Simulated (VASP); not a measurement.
## TiC: electronic free energy of the static lattice less the lowest against volume, fitted and tested on a withheld row

The database entry behind the starting cell differs from later determinations by our own check (0.1 to 0.3 % short, probably kX units), so it need not match the best structure at ambient conditions.

System: TiC, 1 Ti and 1 C in the cell, space group Fm-3m. From the study “TiC: structure and properties in VASP”.

Method: LDA; plane waves and PAW (Ti_sv, C) (VASP 6.6.1). Settings shared by all rows: PAW datasets (Ti_sv, C), PAW release LDA 64, 9×9×9 k-mesh, ENCUT 520 eV, ISMEAR 0, SIGMA 0.05 eV. The k-sampling is coarse for a metal, so the Fermi level, pressures and the shape of the cell carry errors. No search among competing phases was made, and a listed structure need not be the one stable at ambient conditions. All values are for a static lattice at zero temperature.

Each row is one run; the cell is scaled evenly and the fractional positions agree within 0.0002.

Results; the value marked ? is withheld:

```tsv
volume (Å³/atom)	electronic free energy of the static lattice less the lowest (meV/atom)
9.1135	34.01
9.3074	14.69
9.5013	3.61
9.6952	0.00
9.8891	3.16
10.083	?
10.277	27.32
```

**Question.** Choose a law, fit it, and give the withheld electronic free energy of the static lattice less the lowest (volume = 10.083 Å³/atom).

**Law.** Energy against volume follows the Birch–Murnaghan form, which is a polynomial in the Eulerian strain: third order, a cubic in t = (V/9.6952)^(−2/3) − 1. In symbols, E = c0 + c1 t + c2 t² + c3 t³, with electronic free energy of the static lattice less the lowest in meV/atom.

**Fit.** Least squares on 6 rows gives c0 = 0.0010766, c1 = 8.6529, c2 = 19007.9 and c3 = -854.662.

```tsv
volume (Å³/atom)	t	computed	fit	computed − fit
9.1135	0.042112	34.01	34.011	-0.001
9.3074	0.027588	14.69	14.688	0.002
9.5013	0.013559	3.61	3.611	-0.001
9.6952	0	0.00	0.001	-0.001
9.8891	-0.013115	3.16	3.159	0.001
10.277	-0.038107	27.32	27.320	0.000
```

The slope vanishes at t = -2.28e-4, so the minimum lies at V = 9.6952 × (1 + t)^(−3/2) = 9.699 Å³/atom. There B = V d²E/dV² = (4/9)(1 + t)² (d²E/dt²) / V = 279 GPa.

**Prediction.** At volume = 10.083 Å³/atom, t = -0.025808, so the law predicts 12.452 meV/atom. The computed value is 12.46 meV/atom, 0.008 above the prediction. The row lies between fitted rows, so this is an interpolation. The miss is 7.4 times the rms residual of the fit, 0.001.

Wall times in the study that this comes from, which may hold more runs than are used here (VASP, SCF, LDA, TiC, 2 atoms, k-mesh 9×9×9, cutoff 520 eV): 7 runs, 8 to 12 s each, on 2 MPI ranks of AMD EPYC 7R43 (Zen 3), shared host.

[Lines on the potential files, build, host, timing and source positions are cut from VASP's logs without a mark.]

[Logs are printed without paths, hosts, clocks, repeated set-up lines and the standing remarks that a program may print on its own settings, such as how far it seeks lower states.]

[Hosts, paths, dates, database ids (printed as entryN), source tags and the programs' standing remarks are cut or masked in the printed files.]

[A measured line is paired with the nearest computed mode of its activity, which favours agreement.]

[In band tables of VASP the shares of atoms and orbitals are scaled to a sum of 1 inside the atoms' spheres.]
